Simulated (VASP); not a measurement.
# YAu (Pm-3m) in VASP: single point with r2SCAN

Aim: the single point of YAu with r2SCAN.

Program: VASP 6.6.1. These are calculated values, not measurements. Logs are shortened: lines on timing, memory, paths and dates and some standing lists are left out, and cuts for length are marked.

### 1 The cell of the first run

The structure is cubic, space group Pm-3m (No. 221). Conventional cell: a = 3.559 Å, b = 3.559 Å, c = 3.559 Å, α = 90.00°, β = 90.00°, γ = 90.00°. Y (site symmetry m-3m) has 8 Au at 3.08 Å and 6 Y at 3.56 Å within 4.1 Å. Au (site symmetry m-3m) has 8 Y at 3.08 Å and 6 Au at 3.56 Å within 4.1 Å.

### 2 Single point, r2SCAN

Contents of POSCAR:

```
YAu
1.0
    3.5590000000      0.0000000000      0.0000000000
    0.0000000000      3.5590000000      0.0000000000
    0.0000000000      0.0000000000      3.5590000000
Y Au
1 1
Direct
    0.5000000000      0.5000000000      0.5000000000
    0.0000000000      0.0000000000      0.0000000000
```

Contents of INCAR.step1:

```
SYSTEM = YAu
PREC = Accurate ; ENCUT = 520
ISMEAR = 0 ; SIGMA = 0.15
LREAL = .FALSE. ; LASPH = .TRUE.
NELM = 80 ; NBANDS = 18
GGA = PE ; ALGO = Normal
EDIFF = 1E-4 ; LWAVE = .TRUE.
LCHARG = .FALSE.
```

Contents of INCAR.step2:

```
SYSTEM = YAu
PREC = Accurate ; ENCUT = 520
EDIFF = 1E-6 ; ISMEAR = 0
SIGMA = 0.15 ; LREAL = .FALSE.
LASPH = .TRUE. ; NELM = 80
ALGO = Normal ; ISIF = 2
LWAVE = .FALSE. ; LCHARG = .FALSE.
METAGGA = R2SCAN ; LMIXTAU = .TRUE.
NBANDS = 18 ; ISTART = 1
```

Contents of KPOINTS:

```
Automatic mesh
0
G
  16 16 16
  0 0 0
```

Potentials or basis: VASP PAW PBE potentials, release 64 (Y_sv, Au).

On the command line:

```bash
$ cat potpaw_PBE.64/Y_sv/POTCAR potpaw_PBE.64/Au/POTCAR > POTCAR
$ cp INCAR.step1 INCAR
$ mpirun -np 1 vasp_std > vasp.out
$ cp INCAR.step2 INCAR
$ mpirun -np 1 vasp_std > vasp.out
```

OUTCAR:

```text
SYSTEM = YAu
   PREC = Accurate
   ENCUT = 520
   EDIFF = 1E-6
   ISMEAR = 0
   LREAL = .FALSE.
   LASPH = .TRUE.
   NELM = 80
   ISIF = 2
   METAGGA = R2SCAN
   ISTART = 1

 ion  position               nearest neighbor table
   1  0.500  0.500  0.500-   2 3.08   2 3.08   2 3.08   2 3.08   2 3.08   2 3.08   2 3.08   2 3.08

   2  0.000  0.000  0.000-   1 3.08   1 3.08   1 3.08   1 3.08   1 3.08   1 3.08   1 3.08   1 3.08

  LATTYP: Found a simple cubic cell.
 ALAT       =     3.5590000000

  Lattice vectors:

 A1 = (   3.5590000000,   0.0000000000,   0.0000000000)
 A2 = (   0.0000000000,   3.5590000000,   0.0000000000)
 A3 = (   0.0000000000,   0.0000000000,   3.5590000000)

Analysis of symmetry for initial positions (statically):
=====================================================================
 Subroutine PRICEL returns:
 Original cell was already a primitive cell.

 Routine SETGRP: Setting up the symmetry group for a
 simple cubic supercell.

 Subroutine GETGRP returns: Found 48 space group operations
 (whereof 48 operations were pure point group operations)
 out of a pool of 48 trial point group operations.

The static configuration has the point symmetry O_h .

Analysis of symmetry for dynamics (positions and initial velocities):
=====================================================================
 Subroutine PRICEL returns:
 Original cell was already a primitive cell.

 Routine SETGRP: Setting up the symmetry group for a
 simple cubic supercell.

 Subroutine GETGRP returns: Found 48 space group operations
 (whereof 48 operations were pure point group operations)
 out of a pool of 48 trial point group operations.

The dynamic configuration has the point symmetry O_h .

 Subroutine INISYM returns: Found 48 space group operations
 (whereof 48 operations are pure point group operations),
 and found     1 'primitive' translations

----------------------------------------------------------------------------------------

                                     Primitive cell

  volume of cell :      45.0800

  direct lattice vectors                    reciprocal lattice vectors
     3.559000000  0.000000000  0.000000000     0.280977803  0.000000000  0.000000000
     0.000000000  3.559000000  0.000000000     0.000000000  0.280977803  0.000000000
     0.000000000  0.000000000  3.559000000     0.000000000  0.000000000  0.280977803

  length of vectors
     3.559000000  3.559000000  3.559000000     0.280977803  0.280977803  0.280977803

  position of ions in fractional coordinates (direct lattice)
     0.500000000  0.500000000  0.500000000
     0.000000000  0.000000000  0.000000000

  ion indices of the primitive-cell ions
   primitive index   ion index
                 1           1
                 2           2

----------------------------------------------------------------------------------------

 KPOINTS: Automatic mesh

Automatic generation of k-mesh.
 Grid dimensions read from file:
 generate k-points for:   16   16   16

 Generating k-lattice:

  Cartesian coordinates                     Fractional coordinates (reciprocal lattice)
     0.017561113  0.000000000  0.000000000     0.062500000  0.000000000  0.000000000
     0.000000000  0.017561113  0.000000000     0.000000000  0.062500000  0.000000000
     0.000000000  0.000000000  0.017561113     0.000000000  0.000000000  0.062500000

  Length of vectors
     0.017561113  0.017561113  0.017561113

  Shift w.r.t. Gamma in fractional coordinates (k-lattice)
     0.000000000  0.000000000  0.000000000

 Subroutine IBZKPT returns following result:
 ===========================================

 Found    165 irreducible k-points:

 Following reciprocal coordinates:
            Coordinates               Weight
  0.000000  0.000000  0.000000      1.000000
  0.062500  0.000000  0.000000      6.000000
  0.125000  0.000000  0.000000      6.000000
  0.187500  0.000000  0.000000      6.000000
  0.250000  0.000000  0.000000      6.000000
  0.312500  0.000000  0.000000      6.000000
[... 16 lines left out ...]
  0.437500  0.125000  0.000000     24.000000
  0.500000  0.125000  0.000000     12.000000
 [... further k-points ...]
   k-points           NKPTS =    165   k-points in BZ     NKDIM =    165   number of bands    NBANDS=     18
   number of dos      NEDOS =    301   number of ions     NIONS =      2
   total plane-waves  NPLWV =  21952
   dimension x,y,z NGX =    28 NGY =   28 NGZ =   28
   dimension x,y,z NGXF=    56 NGYF=   56 NGZF=   56
   ions per type =               1   1
   NGX,Y,Z   is equivalent  to a cutoff of  13.08, 13.08, 13.08 a.u.
   NGXF,Y,Z  is equivalent  to a cutoff of  26.16, 26.16, 26.16 a.u.
 SYSTEM =  YAu
   PREC   = accura    normal or accurate (medium, high low for compatibility)
   ISTART =      1    job   : 0-new  1-cont  2-samecut
   ICHARG =      0    charge: 1-file 2-atom 10-const
   ISPIN  =      1    spin polarized calculation?
   LNONCOLLINEAR =      F non collinear calculations
   LSORBIT =      F    spin-orbit coupling
   LASPH  =      T    aspherical Exc in radial PAW
   ENCUT  =  520.0 eV  38.22 Ry    6.18 a.u.   6.62  6.62  6.62*2*pi/ulx,y,z
   NELM   =     80;   NELMIN=  2; NELMDL=  0     # of ELM steps
   EDIFF  = 0.1E-05   stopping-criterion for ELM
   LREAL  =      F    real-space projection
   EDIFFG = 0.1E-04   stopping-criterion for IOM
   NSW    =      0    number of steps for IOM
   IBRION =     -1    ionic relax: 0-MD 1-quasi-New 2-CG
   NFREE  =      0    steps in history (QN), initial steepest desc. (CG)
   ISIF   =      2    stress and relaxation
   ISYM   =      2    0-nonsym 1-usesym 2-fastsym
   POTIM  = 0.5000    time-step for ionic-motion
   TEBEG  =    0.0;   TEEND  =   0.0 temperature during run
   PSTRESS=    0.0 pullay stress
   NELECT =      22.0000    total number of electrons
   NUPDOWN=      -1.0000    fix difference up-down
   EMIN   =  10.00;   EMAX   =-10.00  energy-range for DOS
   EFERMI =   0.00;   METHOD = LEGACY
   ISMEAR =     0;   SIGMA  =   0.15  broadening in eV -4-tet -1-fermi 0-gaus
   EFERMI_NEDOS =   21; number of points for ismear=-14 and -15
   IALGO  =     38    algorithm
   IMIX   =      4    mixing-type and parameters
     AMIX     =   0.40;   BMIX     =  1.00
     AMIX_MAG =   1.60;   BMIX_MAG =  1.00
  volume/ion in A,a.u.               =      22.54       152.11
  Fermi-wavevector in a.u.,A,eV,Ry     =   1.288905  2.435678 22.603050  1.661277
  Thomas-Fermi vector in A             =   2.420831
   LORBIT       =      0    0 simple, 1 ext, 2 COOP (PROOUT), +10 PAW based schemes
   METAGGA = R2SCAN    functional components
   LHFCALC =     F    Hartree Fock is set to
   AEXX    =    0.0000 exact exchange contribution
   IVDW    =     0    specifies the selected vdW correction
   LEPSILON=     F    determine dielectric tensor
   LRPA    =     F    only Hartree local field effects (RPA)
 non-spin polarized calculation
 Gauss-broadening in eV      SIGMA  =   0.15
  energy-cutoff  :      520.00
  volume of cell :       45.08
 maximum number of plane-waves:      1236
 NGX is ok and might be reduce to    28
   NGX = 13   NGY = 13   NGZ = 13

 number of electron      22.0000002 magnetization

 Free energy of the ion-electron system (eV)
  ---------------------------------------------------
  ext. energy  EPLUGINS =         0.00000000
  ---------------------------------------------------
  free energy    TOTEN  =       -72.76214119 eV

  energy without entropy =      -72.75231136  energy(sigma->0) =      -72.75722628

 E-fermi :   6.4111     XC(G=0): -11.8678

 val. band max:        6.3760505559   @ k =   0.5000   0.5000   0.0625
 cond. band min:       6.4208249426   @ k =   0.3125   0.3125   0.1875
 fundamental gap:      0.0447743867
 Fermi energy:         6.4110703163

 k-point     1 :       0.0000    0.0000    0.0000
  band No.  band energies     occupation
      1     -38.2590      2.00000
      2     -17.4453      2.00000
      3     -17.4453      2.00000
      4     -17.4453      2.00000
      5      -1.5866      2.00000
      6       0.3591      2.00000
[... 10 lines left out ...]
     17      12.2725      0.00000
     18      12.2725      0.00000

 k-point     2 :       0.0625    0.0000    0.0000
  band No.  band energies     occupation
      1     -38.2580      2.00000
      2     -17.4597      2.00000
      3     -17.4444      2.00000
      4     -17.4444      2.00000
      5      -1.5198      2.00000
      6       0.3740      2.00000
[... 10 lines left out ...]
     17      12.7578      0.00000
     18      12.7578      0.00000

 k-point     3 :       0.1250    0.0000    0.0000
  band No.  band energies     occupation
      1     -38.2551      2.00000
      2     -17.5004      2.00000
      3     -17.4419      2.00000
      4     -17.4419      2.00000
      5      -1.3235      2.00000
      6       0.4172      2.00000
[... 10 lines left out ...]
     17      13.6142      0.00000
     18      13.6142      0.00000

 k-point     4 :       0.1875    0.0000    0.0000
  band No.  band energies     occupation
      1     -38.2508      2.00000
      2     -17.5607      2.00000
      3     -17.4380      2.00000
      4     -17.4380      2.00000
      5      -1.0110      2.00000
      6       0.4837      2.00000
[... 375 lines left out ...]
      4     -17.4198      2.00000
      5       0.2616      2.00000
      6       0.8182      2.00000
[... 10 lines left out ...]
     17      15.8104      0.00000
     18      17.7468      0.00000

 k-point    23 :       0.4375    0.1250    0.0000
  band No.  band energies     occupation
      1     -38.2301      2.00000
      2     -17.7854      2.00000
      3     -17.4701      2.00000
      4     -17.4170      2.00000
      5       0.4517      2.00000
      6       0.8879      2.00000
[... 10 lines left out ...]
     17      16.3118      0.00000
     18      17.7014      0.00000

 k-point    24 :       0.5000    0.1250    0.0000
  band No.  band energies     occupation
      1     -38.2291      2.00000
      2     -17.7984      2.00000
      3     -17.4689      2.00000
      4     -17.4160      2.00000
      5       0.5133      2.00000
      6       0.9193      2.00000
[... 10 lines left out ...]
     17      16.5235      0.00000
     18      17.6131      0.00000

 [... further k-points ...]

------------------------ aborting loop because EDIFF is reached ----------------------------------------

  FORCE on cell =-STRESS in cart. coord.  units (eV):
  Direction    XX          YY          ZZ          XY          YZ          ZX
  --------------------------------------------------------------------------------------
  -------------------------------------------------------------------------------------
  Total        0.6116099      0.6116099      0.6116099      0.0000000      0.0000000     -0.0000000
  in kB       21.7370754     21.7370754     21.7370754      0.0000000      0.0000000     -0.0000000
  external PRESSURE =      21.7370754 kB  Pullay stress =       0.0000000 kB

 VOLUME and BASIS-vectors are now :
 -----------------------------------------------------------------------------
  energy-cutoff  :      520.00
  volume of cell :       45.08
      direct lattice vectors                 reciprocal lattice vectors
     3.559000000  0.000000000  0.000000000     0.280977803  0.000000000  0.000000000
     0.000000000  3.559000000  0.000000000     0.000000000  0.280977803  0.000000000
     0.000000000  0.000000000  3.559000000     0.000000000  0.000000000  0.280977803

 POSITION                                       TOTAL-FORCE (eV/Angst)
 -----------------------------------------------------------------------------------
      1.77950      1.77950      1.77950         0.000000      0.000000      0.000000
      0.00000      0.00000      0.00000         0.000000      0.000000      0.000000
 -----------------------------------------------------------------------------------
    total drift:                               -0.000000      0.000000      0.000000

  FREE ENERGIE OF THE ION-ELECTRON SYSTEM (eV)
  ---------------------------------------------------
  free  energy   TOTEN  =       -72.7621411944 eV

  energy  without entropy=      -72.7523113583  energy(sigma->0) =      -72.75722628
```

It took 4.3 min on 1 thread of Intel Xeon Platinum 8488C (Sapphire Rapids), shared host; peak memory 0.3 GiB.

Results:

| Item | Value |
| --- | --- |
| Free energy | -72.7621 eV |
| Pressure | 2.2 GPa |
| Band gap on the k mesh | zero (bands 11 and 12 overlap by 3.04 eV) |

Caveat: the PAW data sets were made with another functional, which shifts forces and pressure a little; spin-orbit coupling is left out, which moves the levels of the heavy elements.

The gap in the log of VASP goes by the Fermi energy; the results here count the filled bands.